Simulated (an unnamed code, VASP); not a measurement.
# Cross-check of BeTe between VASP and the unnamed code, part 2 of 2

Wanted: the spread between two codes on one cell, functional and k mesh. The cell is taken from a series of VASP runs on this material, whose earlier steps may have relaxed, scaled or displaced it; both programs get it as it stands.

VASP 6.6.1 and the unnamed code.

So far. Step 4 (Side by side): The walks stopped with 0.00 GPa left in the unnamed code and 0.01 GPa in VASP; each walk ends within a tolerance, so the volume difference is uncertain by about these residues over the bulk modulus, most in soft cells.

### Step 5. The unnamed code: relaxation of cell and atoms, HSE06

Level of this step: the unnamed code beside VASP: Kohn-Sham DFT, plane waves, HSE06 (unnamed code).

The relaxed volume is the usual yardstick between codes: its relative difference is about their pressure difference at one cell divided by the bulk modulus. The cell compared in this pair holds 44.84 Å³, against 45.04 Å³ for the pair before.

The cell is taken from a series of VASP runs on this material, whose earlier steps may have relaxed, scaled or displaced it; both programs get it as it stands.

input.yaml

```yaml
crystal:
  lattice:
    - [0.0, 2.8198012106, 2.8198012106]
    - [2.8198012106, 0.0, 2.8198012106]
    - [2.8198012106, 2.8198012106, 0.0]
  atoms:
    - { symbol: Te, position: [0.25, 0.25, 0.25] }
    - { symbol: Be, position: [0.0, 0.0, 0.0] }
hamiltonian:
  xc: { exchange: pbe, correlation: pbe, exx: { coeff: 0.25, omega: 0.2 } }
  pseudopotentials: { kind: paw }
kpoints:
  mp_grid: { grid: [4, 4, 4] }
scf:
  occupations: { method: gaussian, width: 0.03 }
relax:
  f_tol: 0.01
  max_steps: 60
  cell: { stress_tol: 0.05 }
output:
  forces: true
  stress: true
```

Started as:

```sh
$ dft run input.yaml --threads 4 --pin off --max-ram 9216MiB --backend cpu --events-out ev --progress --plain --runs-dir out
```

Numbers of over 12 decimals in the logs are rounded to 6 here.

The log of the run:

```text
[...]
Crystal: 2 atoms, lattice volume = 44.842 Å³
Basis set: ecut = 420 eV, 893 PW (Γ), exchange–correlation on 54×54×54 points (8 copies of the dense FFT grid, shifted against one another)
Bands: 13, of which v1, the nominal top of the filled ones, is band 9 counted from 1 (8 counted from 0)
Symmetry: 24 space group operations
[...]
k-points: 8 of 64 (time reversal used)
[...]
guard bands above this table: 2 of the run's 13 bands. The solve was not asked for them (output.publish_guard_bands: true or output.eigenvalues: true publishes all)
--- Relaxed structure (3 steps of the walk, 3 accepted, 1 SCFs on fresh bases) ---
[...]
cell:  # Å, volume = 44.9352 Å³
    - [0, 2.821751, 2.821751]
    - [2.821751, 0, 2.821751]
    - [2.821751, 2.821751, 0]
  atoms:
    - { symbol: Te, position: [0.250000, 0.250000, 0.250000] }
    - { symbol: Be, position: [0, 0, 0] }
[key lines of the parts left out:]
Free energy (F): -7078.117926 eV
Fermi energy:    8.224679 eV
P = ⅓ Tr σ = -0.0001 GPa (-0.001 kbar)
```

Run time: 19 s. Hardware: 4 threads of Intel Xeon Platinum 8375C at 2.90GHz (Ice Lake), shared host; peak memory 0.72 GiB; 64 s of CPU time.

### Step 6. VASP: relaxation of cell and atoms, HSE06

The same cell, functional, mesh and smearing now go to VASP, with its own data sets and cutoff.

The run reads the wave functions of an earlier VASP run, which isn't shown here.

INCAR

```
SYSTEM = BeTe
PREC = Accurate
ENCUT = 450
EDIFF = 1E-06
NELM = 100
ISMEAR = 0
SIGMA = 0.03
LREAL = .FALSE.
ALGO = Normal
LHFCALC = .TRUE.
AEXX = 0.25
GGA = PE
HFSCREEN = 0.2
LASPH = .TRUE.
NBANDS = 10
PRECFOCK = Fast
LORBIT = 11
LWAVE = .FALSE.
LCHARG = .FALSE.
KPAR = 2
IBRION = 2
NSW = 50
ISIF = 3
EDIFFG = -0.004
```

POSCAR

```
BeTe
1.0
    0.0000000000      2.8198012106      2.8198012106
    2.8198012106      0.0000000000      2.8198012106
    2.8198012106      2.8198012106      0.0000000000
Te Be
1 1
Direct
    0.2500000000      0.2500000000      0.2500000000
    0.0000000000      0.0000000000      0.0000000000
```

KPOINTS

```
Automatic mesh
0
Gamma
4 4 4
0 0 0
```

Potentials, in the order of the species: Te and Be (PBE family, release 64).

Started as:

```sh
$ mpirun -np 2 vasp_std
```

The log of the run:

```text
[banner, memory and clock lines left out]
running    2 mpi-ranks, on    1 nodes
[...]
LDA part: xc-table for (Slater+PW92), standard interpolation
 found WAVECAR, reading the header
 POSCAR, INCAR and KPOINTS ok, starting setup
[...]
reading WAVECAR
 the WAVECAR file was read successfully
 initial charge from wavefunction
 entering main loop
       N       E                     dE             d eps       ncg     rms          rms(c)
DAV:   1    -0.869942285045E+01   -0.86994E+01   -0.10865E+00   164   0.696E+00    0.104E+01
DAV:   2    -0.870466730401E+01   -0.52445E-02   -0.13080E-02   176   0.958E-01    0.666E+00
DAV:   3    -0.870443987406E+01    0.22743E-03   -0.26749E-04   192   0.115E-01    0.404E+00
DAV:   4    -0.870434454938E+01    0.95325E-04   -0.38596E-05   192   0.444E-02    0.241E+00
[...]
DAV:   9    -0.870432169692E+01   -0.18827E-05   -0.45543E-07   160   0.450E-03    0.181E-01
DAV:  10    -0.870432298672E+01   -0.12898E-05   -0.20929E-07   100   0.318E-03    0.108E-01
DAV:  11    -0.870432375696E+01   -0.77024E-06   -0.10380E-07   100   0.233E-03
   1 F= -.87043238E+01 E0= -.87043238E+01  d E =-.870432E+01
[...]
reached required accuracy - stopping structural energy minimisation
```

Parts of OUTCAR (step 6):

```text
  Total        0.0040464      0.0040464      0.0040464     -0.0000000      0.0000000     -0.0000000
  in kB        0.1445738      0.1445738      0.1445738     -0.0000000      0.0000000     -0.0000000
  external PRESSURE =       0.1445738 kB  Pullay stress =       0.0000000 kB

 POSITION                                       TOTAL-FORCE (eV/Angst)
 -----------------------------------------------------------------------------------
      1.40990      1.40990      1.40990         0.000000      0.000000      0.000000
      0.00000      0.00000      0.00000        -0.000000     -0.000000     -0.000000
 -----------------------------------------------------------------------------------
    total drift:                                0.000000      0.000001      0.000000

  FREE ENERGIE OF THE ION-ELECTRON SYSTEM (eV)
  ---------------------------------------------------
  free  energy   TOTEN  =        -8.7043237570 eV

  energy  without entropy=       -8.7043237570  energy(sigma->0) =       -8.70432376

[... 1 part as in an earlier step ...]

[... 3 further parts left out ...]
[key lines of the parts left out:]
E-fermi :   4.7486
```

### Step 7. Side by side

What differs besides the data sets and the points named for the pairs above, as far as they apply: exact exchange at q = 0 is treated differently, which shows on coarse meshes; the cutoff is 420 eV in the unnamed code and 450 eV in VASP; VASP takes a coarser grid for exact exchange (PRECFOCK = Fast). Total energies have different zeros and are not compared.

The two programs side by side:

| quantity | unnamed code | VASP | difference |
| --- | --- | --- | --- |
| volume (Å³) | 44.94 | 44.84 | +0.21 % |
| edge a after relaxation, in the typed setting (Å) | 3.991 | 3.988 | +0.07 % |

The walks stopped with 0.00 GPa left in the unnamed code and 0.01 GPa in VASP; each walk ends within a tolerance, so the volume difference is uncertain by about these residues over the bulk modulus, most in soft cells.

### Step 8. Summary of results

* difference in volume (relaxation of cell and atoms, r2SCAN with rVV10): -0.52 %
* difference in volume (relaxation of cell and atoms, HSE06): 0.21 %

The difference in volume is -0.52 % (relaxation of cell and atoms, r2SCAN with rVV10), within the 1.2 % picked in this series as the mark of a large difference, as far as the stopping tolerances let one tell. Such differences can come from data sets, numerical settings and the points named under the comparisons, not from the functional's error against experiment.

[Lines on the potential files, build, host, timing and source positions are cut from VASP's logs without a mark.]

[Logs are printed without paths, hosts, clocks, repeated set-up lines and the standing remarks that a program may print on its own settings, such as how far it seeks lower states.]

[Hosts, paths, dates, database ids (printed as entryN), source tags and the programs' standing remarks are cut or masked in the printed files.]
